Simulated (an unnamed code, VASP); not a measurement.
# TiNi in two plane-wave programs

Wanted: the spread between two codes on one cell, functional and k mesh. The cell is taken from a series of VASP runs on this material, whose earlier steps may have relaxed, scaled or displaced it; both programs get it as it stands.

Program: the unnamed code. Level of theory: plane waves, with VASP 6.6.1 beside it; relaxation of cell and atoms at PBEsol. Results are calculated unless marked as measured.

## (1) The starting structure

Symmetry: P2_1/m, No. 11, monoclinic system. Conventional cell: a = 2.900 Å, b = 3.975 Å, c = 4.685 Å, α = 90.00°, β = 101.10°, γ = 90.00°. Ni has 7 Ti at 2.49 to 2.58 Å and 2 Ni at 2.54 Å nearest. Ti has 7 Ni at 2.49 to 2.58 Å nearest. Farther neighbours are not listed.

Structure file:

```cif
data_structure
_symmetry_space_group_name_H-M 'P2_1/m'
_symmetry_Int_Tables_number 11
_cell_length_a 2.9002
_cell_length_b 3.9748
_cell_length_c 4.6855
_cell_angle_alpha 90.000
_cell_angle_beta 101.103
_cell_angle_gamma 90.000
_cell_volume 53.00
loop_
_atom_site_label
_atom_site_type_symbol
_atom_site_symmetry_multiplicity
_atom_site_Wyckoff_symbol
_atom_site_fract_x
_atom_site_fract_y
_atom_site_fract_z
_atom_site_occupancy
Ni1 Ni 2 e 0.05819 0.75000 0.17140 1
Ti1 Ti 2 e 0.60546 0.25000 0.28357 1
```

## (2) VASP: relaxation of cell and atoms, PBEsol

The relaxed volume is the usual yardstick between codes: its relative difference is about their pressure difference at one cell divided by the bulk modulus.

Lines of VASP's logs that name or quote its potential files are left out.

The input, INCAR:

```
SYSTEM = TiNi
PREC = Accurate
ENCUT = 450
EDIFF = 1E-06
NELM = 100
ISMEAR = 1
SIGMA = 0.15
LREAL = .FALSE.
ALGO = Normal
GGA = PS
NBANDS = 33
ISPIN = 2
MAGMOM = 1 1 1 1
LASPH = .TRUE.
LMAXMIX = 4
LORBIT = 11
LWAVE = .FALSE.
LCHARG = .FALSE.
KPAR = 8
IBRION = 2
NSW = 50
ISIF = 3
EDIFFG = -0.006
```

The input, POSCAR:

```
TiNi
1.0
    2.8990934613      0.0000000000     -0.0801006420
    0.0000000000      3.9747632690      0.0000000000
   -0.7749389975      0.0000000000      4.6209231842
Ni Ti
2 2
Direct
    0.0581895434      0.7500000000      0.1713989747
    0.9418104566      0.2500000000      0.8286010253
    0.6054571560      0.2500000000      0.2835743646
    0.3945428440      0.7500000000      0.7164256354
```

The input, KPOINTS:

```
Automatic mesh
0
Gamma
12 10 8
0 0 0
```

PAW data sets: Ni and Ti_sv (PBE family, release 64).

Launch:

```sh
mpirun -np 8 vasp_std
```

Numbers of over 12 decimals in the logs are rounded to 6 here.

Log:

```text
[banner, memory and clock lines left out]
running    8 mpi-ranks, on    1 nodes
 distrk:  each k-point on    1 cores,    8 groups
 distr:  one band on    1 cores,    1 groups

 POSCAR found type information on POSCAR NiTi
 POSCAR found :  2 types and       4 ions
|                                                                             |
|           W    W    AA    RRRRR   N    N  II  N    N   GGGG   !!!           |
|           W    W   A  A   R    R  NN   N  II  NN   N  G    G  !!!           |
|           W    W  A    A  R    R  N N  N  II  N N  N  G       !!!           |
|           W WW W  AAAAAA  RRRRR   N  N N  II  N  N N  G  GGG   !            |
|           WW  WW  A    A  R   R   N   NN  II  N   NN  G    G                |
|           W    W  A    A  R    R  N    N  II  N    N   GGGG   !!!           |
|                                                                             |
|     For optimal performance we recommend to set                             |
|       NCORE = 2 up to number-of-cores-per-socket                            |
|     NCORE specifies how many cores store one orbital (NPAR=cpu/NCORE).      |
|     This setting can greatly improve the performance of VASP for DFT.       |
|     The default, NCORE=1 might be grossly inefficient on modern             |
|     multi-core architectures or massively parallel machines. Do your        |
|     Unfortunately you need to use the default for GW and RPA                |
|     calculations (for HF NCORE is supported but not extensively tested      |
|     yet).                                                                   |
|                                                                             |

|                                                                             |
|               ----> ADVICE to this user running VASP <----                  |
|                                                                             |
|     You enforced a specific xc type in the INCAR file but a different       |
|     [... a line on the potential file left out ...]
|     I HOPE YOU KNOW WHAT YOU ARE DOING!                                     |
|                                                                             |

 LDA part: xc-table for (Slater+PW92), standard interpolation
 POSCAR, INCAR and KPOINTS ok, starting setup
 FFT: planning ... GRIDC
 FFT: planning ... GRID_SOFT
 FFT: planning ... GRID
 WAVECAR not read
 entering main loop
       N       E                     dE             d eps       ncg     rms          rms(c)
DAV:   1     0.416762061632E+03    0.41676E+03   -0.18955E+04 39840   0.163E+03
DAV:   2     0.129295682047E+02   -0.40383E+03   -0.38914E+03 40039   0.426E+02
DAV:   3    -0.315463397408E+02   -0.44476E+02   -0.43039E+02 61530   0.137E+02
DAV:   4    -0.350975842599E+02   -0.35512E+01   -0.35086E+01 53758   0.325E+01
DAV:   5    -0.352543775539E+02   -0.15679E+00   -0.15676E+00 52188   0.602E+00    0.233E+01
DAV:   6    -0.331355229580E+02    0.21189E+01   -0.37043E+01 45248   0.725E+01    0.152E+01
DAV:   7    -0.332304780780E+02   -0.94955E-01   -0.26061E+01 55266   0.569E+01    0.214E+01
DAV:   8    -0.306356193425E+02    0.25949E+01   -0.90004E+00 53192   0.378E+01    0.314E+00
DAV:   9    -0.305851407675E+02    0.50479E-01   -0.54798E-01 56012   0.789E+00    0.176E+00
DAV:  10    -0.305912428726E+02   -0.61021E-02   -0.81687E-02 48001   0.186E+00    0.139E+00
DAV:  11    -0.305898843373E+02    0.13585E-02   -0.20765E-02 56401   0.163E+00    0.430E-01
DAV:  12    -0.305888951020E+02    0.98924E-03   -0.18827E-03 46936   0.400E-01    0.290E-01
DAV:  13    -0.305881106705E+02    0.78443E-03   -0.14220E-03 51716   0.341E-01    0.111E-01
DAV:  14    -0.305879590992E+02    0.15157E-03   -0.26796E-04 55720   0.147E-01    0.291E-02
DAV:  15    -0.305879563730E+02    0.27263E-05   -0.31689E-05 42970   0.421E-02    0.116E-02
DAV:  16    -0.305879560219E+02    0.35106E-06   -0.14747E-06 30784   0.111E-02
   1 F= -.30587956E+02 E0= -.30589285E+02  d E =-.305880E+02  mag=     0.0001
 curvature:   0.00 expect dE= 0.000E+00 dE for cont linesearch  0.000E+00
 trial: gam= 0.00000 g(F)=  0.238E-05 g(S)=  0.336E-03 ort = 0.000E+00 (trialstep = 0.100E+01)
 search vector abs. value=  0.339E-03
 bond charge predicted
       N       E                     dE             d eps       ncg     rms          rms(c)
DAV:   1    -0.305963637793E+02   -0.84074E-02   -0.13941E-01 54035   0.409E+00    0.871E-01
DAV:   2    -0.306126652982E+02   -0.16302E-01   -0.13730E-01 49663   0.457E+00    0.162E+00
DAV:   3    -0.305882476354E+02    0.24418E-01   -0.76060E-02 54313   0.366E+00    0.281E-01
DAV:   4    -0.305876763953E+02    0.57124E-03   -0.31731E-03 62512   0.453E-01    0.869E-02
DAV:   5    -0.305877040830E+02   -0.27688E-04   -0.25941E-04 64112   0.787E-02    0.581E-02
DAV:   6    -0.305877573883E+02   -0.53305E-04   -0.15099E-04 63078   0.537E-02    0.229E-02
DAV:   7    -0.305877643317E+02   -0.69433E-05   -0.14630E-05 48761   0.257E-02    0.737E-03
DAV:   8    -0.305877650873E+02   -0.75561E-06   -0.20431E-06 36545   0.103E-02
   2 F= -.30587765E+02 E0= -.30589080E+02  d E =0.190935E-03  mag=    -0.0000
 trial-energy change:    0.000191  1 .order    0.000095   -0.000339    0.000530
 step:   0.2624(harm=  0.3900)  dis= 0.00006  next Energy=   -30.587999 (dE=-0.427E-04)
 bond charge predicted
       N       E                     dE             d eps       ncg     rms          rms(c)
DAV:   1    -0.305926403596E+02   -0.48760E-02   -0.76057E-02 54100   0.303E+00    0.638E-01
DAV:   2    -0.306014875437E+02   -0.88472E-02   -0.73418E-02 49540   0.332E+00    0.123E+00
DAV:   3    -0.305883070720E+02    0.13180E-01   -0.42688E-02 54497   0.273E+00    0.219E-01
DAV:   4    -0.305879461668E+02    0.36091E-03   -0.17167E-03 62667   0.346E-01    0.729E-02
DAV:   5    -0.305879458331E+02    0.33372E-06   -0.14588E-04 65271   0.622E-02    0.431E-02
DAV:   6    -0.305879692110E+02   -0.23378E-04   -0.71947E-05 61662   0.345E-02    0.213E-02
DAV:   7    -0.305879715552E+02   -0.23442E-05   -0.89266E-06 54854   0.213E-02    0.574E-03
DAV:   8    -0.305879714833E+02    0.71883E-07   -0.13471E-06 30288   0.898E-03
   3 F= -.30587971E+02 E0= -.30589296E+02  d E =-.154614E-04  mag=     0.0000
 curvature:  -0.19 expect dE=-0.547E-05 dE for cont linesearch -0.445E-06
 trial: gam= 0.17055 g(F)=  0.385E-05 g(S)=  0.255E-04 ort =-0.284E-04 (trialstep = 0.852E+00)
 search vector abs. value=  0.295E-04
 reached required accuracy - stopping structural energy minimisation
```

Hardware: 8 MPI ranks of AMD EPYC 9R45 (Zen 5), shared host.

Parts of OUTCAR (step 2):

```text
ion  position               nearest neighbor table
   1  0.058  0.750  0.171-   3 2.49   3 2.49   4 2.51   3 2.53   3 2.53   2 2.54   2 2.54   4 2.55
                             4 2.58
   2  0.942  0.250  0.829-   4 2.49   4 2.49   3 2.51   4 2.53   4 2.53   1 2.54   1 2.54   3 2.55
                             3 2.58
   3  0.605  0.250  0.284-   1 2.49   1 2.49   2 2.51   1 2.53   1 2.53   2 2.55   2 2.58
   4  0.395  0.750  0.716-   2 2.49   2 2.49   1 2.51   2 2.53   2 2.53   1 2.55   1 2.58

  LATTYP: Found a simple monoclinic cell.
 ALAT       =     2.9001998225
 B/A-ratio  =     1.3705135895
 C/A-ratio  =     1.6155618240
 COS(beta)  =    -0.1925681167

 Subroutine GETGRP returns: Found  4 space group operations
 (whereof  2 operations were pure point group operations)

The static configuration has the point symmetry S_2 .
 The point group associated with its full space group is C_2h.

 Found    300 irreducible k-points:

   k-points           NKPTS =    300   k-points in BZ     NKDIM =    300   number of bands    NBANDS=     33

   dimension x,y,z NGX =    20 NGY =   28 NGZ =   32
   dimension x,y,z NGXF=    40 NGYF=   56 NGZF=   64

   ENCUT  =  450.0 eV  33.07 Ry    5.75 a.u.   5.02  6.88  8.10*2*pi/ulx,y,z

   NELECT =      44.0000    total number of electrons

 k-points in reciprocal lattice and weights: Automatic mesh
   0.00000000  0.00000000  0.00000000       0.001
   0.08333333  0.00000000  0.00000000       0.002
   0.16666667  0.00000000  0.00000000       0.002
   0.25000000  0.00000000  0.00000000       0.002
   0.33333333  0.00000000  0.00000000       0.002
   0.41666667  0.00000000  0.00000000       0.002
   0.50000000  0.00000000  0.00000000       0.001
   0.00000000  0.10000000  0.00000000       0.002
   0.08333333  0.10000000  0.00000000       0.004
[...]
0.41666667  0.50000000  0.50000000       0.002
   0.50000000  0.50000000  0.50000000       0.001

 average (electrostatic) potential at core
       1 -82.0243       2 -82.0243       3 -71.3176       4 -71.3176

 E-fermi :   9.4627

 spin component 1
 k-point     1 :       0.0000    0.0000    0.0000
  band No.  band energies     occupation
    ...
     17       7.3587      1.00000
     18       7.7227      1.00000
     19       7.8256      1.00000
     20       7.8381      1.00000
     21       9.0046      1.00007
     22       9.6911     -0.02663
     23       9.8811     -0.00029
     24       9.9516     -0.00002
     25      11.1063     -0.00000
     26      11.3987     -0.00000
    ...

 k-point     2 :       0.0833    0.0000    0.0000
  band No.  band energies     occupation
    ...
     17       7.3362      1.00000
     18       7.6739      1.00000
     19       7.8061      1.00000
     20       7.8675      1.00000
     21       8.9269      1.00000
     22       9.7026     -0.02307
     23       9.8512     -0.00077
     24      10.0325     -0.00000
     25      10.5494     -0.00000
     26      11.3313     -0.00000
    ...

 k-point     3 :       0.1667    0.0000    0.0000
  band No.  band energies     occupation
    ...
     17       7.2771      1.00000
     18       7.5770      1.00000
     19       7.7445      1.00000
     20       7.9623      1.00000
     21       8.7614      1.00000
     22       9.5024      0.28458
     23       9.7313     -0.01480
     24      10.1085     -0.00000
     25      10.3077     -0.00000
     26      11.2087     -0.00000
    ...

 k-point     4 :       0.2500    0.0000    0.0000
  band No.  band energies     occupation
    ...
     18       7.5459      1.00000
     19       7.6411      1.00000
     20       8.1243      1.00000
     21       8.6222      1.00000
     22       8.8707      1.00000
     23       9.7454     -0.01138
     24      10.0643     -0.00000
     25      10.7608     -0.00000
     26      11.0691     -0.00000
     27      11.1067     -0.00000
    ...

 k-point     5 :       0.3333    0.0000    0.0000
  band No.  band energies     occupation
    ...
     18       7.5175      1.00000
     19       7.6642      1.00000
     20       8.2793      1.00000
     21       8.3694      1.00000
     22       8.6045      1.00000
     23       9.6457     -0.03545
     24      10.0416     -0.00000
     25      10.9291     -0.00000
     26      10.9315     -0.00000
     27      11.2838     -0.00000
    ...

 k-point     6 :       0.4167    0.0000    0.0000
  band No.  band energies     occupation
    ...
     19       7.9483      1.00000
     20       8.0727      1.00000
     21       8.3032      1.00000
     22       8.7761      1.00000
     23       9.3746      0.91428
     24      10.0060     -0.00000
     25      10.7265     -0.00000
     26      10.9082     -0.00000
     27      11.1552     -0.00000
     28      12.1857     -0.00000
    ...

  Total        0.0226459      0.0012360      0.0218437      0.0000000      0.0000000     -0.0236838
  in kB        0.6851710      0.0373968      0.6608973      0.0000000      0.0000000     -0.7165739
  external PRESSURE =       0.4611550 kB  Pullay stress =       0.0000000 kB

  energy-cutoff  :      450.00
  volume of cell :       52.95
      direct lattice vectors                 reciprocal lattice vectors
     2.898353807  0.000000000 -0.080327543     0.346635378  0.000000000  0.058161478
     0.000000000  3.973372245  0.000000000     0.000000000  0.251675388  0.000000000
    -0.775136237  0.000000000  4.619718286     0.006027287  0.000000000  0.217474726

 POSITION                                       TOTAL-FORCE (eV/Angst)
 -----------------------------------------------------------------------------------
      0.03581      2.98003      0.78720         0.001369     -0.000000      0.005418
      2.08740      0.99334      3.75219        -0.001369     -0.000000     -0.005418
      1.53503      0.99334      1.26140         0.001368     -0.000000      0.002599
      0.58818      2.98003      3.27799        -0.001368      0.000000     -0.002599
 -----------------------------------------------------------------------------------
    total drift:                                0.000000      0.000000     -0.000000

  FREE ENERGIE OF THE ION-ELECTRON SYSTEM (eV)
  ---------------------------------------------------
  free  energy   TOTEN  =       -30.5879714833 eV

  energy  without entropy=      -30.5919463660  energy(sigma->0) =      -30.58929644

 reached required accuracy - stopping structural energy minimisation

 total charge
# of ion       s       p       d       tot
------------------------------------------
    1        0.611   0.547   8.321   9.479
    2        0.611   0.547   8.321   9.479
    3        2.242   6.168   1.879  10.289
    4        2.242   6.168   1.879  10.289
--------------------------------------------------
tot          5.707  13.431  20.399  39.537

 magnetization (x)
# of ion       s       p       d       tot
------------------------------------------
    1       -0.000   0.000   0.000   0.000
    2       -0.000   0.000   0.000   0.000
    3        0.000  -0.000   0.000   0.000
    4        0.000  -0.000   0.000   0.000
--------------------------------------------------
tot          0.000   0.000   0.000   0.000

[... 4 further parts left out ...]
```

CONTCAR:

```
TiNi
   1.00000000000000
     2.8983538072690971    0.0000000000000000   -0.0803275427397429
     0.0000000000000000    3.9733722451676372    0.0000000000000000
    -0.7751362366060015    0.0000000000000000    4.6197182860314312
  Ni              Ti
     2     2
Direct
     0.0581993259864939    0.7500000000000000    0.1714117008964499
     0.9418006740135062    0.2500000000000000    0.8285882991035501
     0.6054621137712076    0.2500000000000000    0.2835756971783239
     0.3945378862287924    0.7500000000000000    0.7164243028216761
```

(Continued in part 2 of 2.)

[Lines on the potential files, build, host, timing and source positions are cut from VASP's logs without a mark.]

[Logs are printed without paths, hosts, clocks, repeated set-up lines and the standing remarks that a program may print on its own settings, such as how far it seeks lower states.]

[Hosts, paths, dates, database ids (printed as entryN), source tags and the programs' standing remarks are cut or masked in the printed files.]
